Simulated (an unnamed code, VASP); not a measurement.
**One calculation of BaAlGeH, two programs**

```
CELL_PARAMETERS angstrom
4.20897 0.00000 0.00000
-2.10449 3.64508 0.00000
0.00000 0.00000 5.55825
ATOMIC_POSITIONS crystal
Ba 0.00000 0.00000 0.00000
Al 0.66667 0.33333 0.53950
Ge 0.33333 0.66667 0.45510
H 0.66667 0.33333 0.87030
```

Alike in both runs: task single point; functional LDA; k mesh 9 × 9 × 6; occupations gaussian, width 0.05 eV; no spin polarisation.

|  | VASP | unnamed code |
| --- | --- | --- |
| version | VASP 6.6.1 | unnamed code |
| potentials or method | VASP PAW LDA potentials, release 64 (Ba_sv, Al, Ge_d, H) | scalar-relativistic, plane waves, PAW |
| plane-wave cutoff (eV) | 520 | 420 |
| valence electrons in the cell | 28 | 28 |

```tsv
	VASP	unnamed code	unnamed code less VASP
gap on the k mesh at the Fermi level (eV)	0.60	0.61	+0.008
least direct gap on the mesh (eV)	1.33	1.35	+0.023
pressure (GPa)	-1.0	-1.5	-0.47
largest component of the traceless stress (GPa)	4.73	4.67	-0.053
rms of the force components (eV/Å)	0.114	0.115	+0.0005
```

Atom by atom the forces differ by 0.010 eV/Å (rms over components).

Caveats: spin-orbit coupling is left out, which moves the levels of the heavy elements; an odd mesh through Γ misses points on the zone boundary, where band edges often lie.
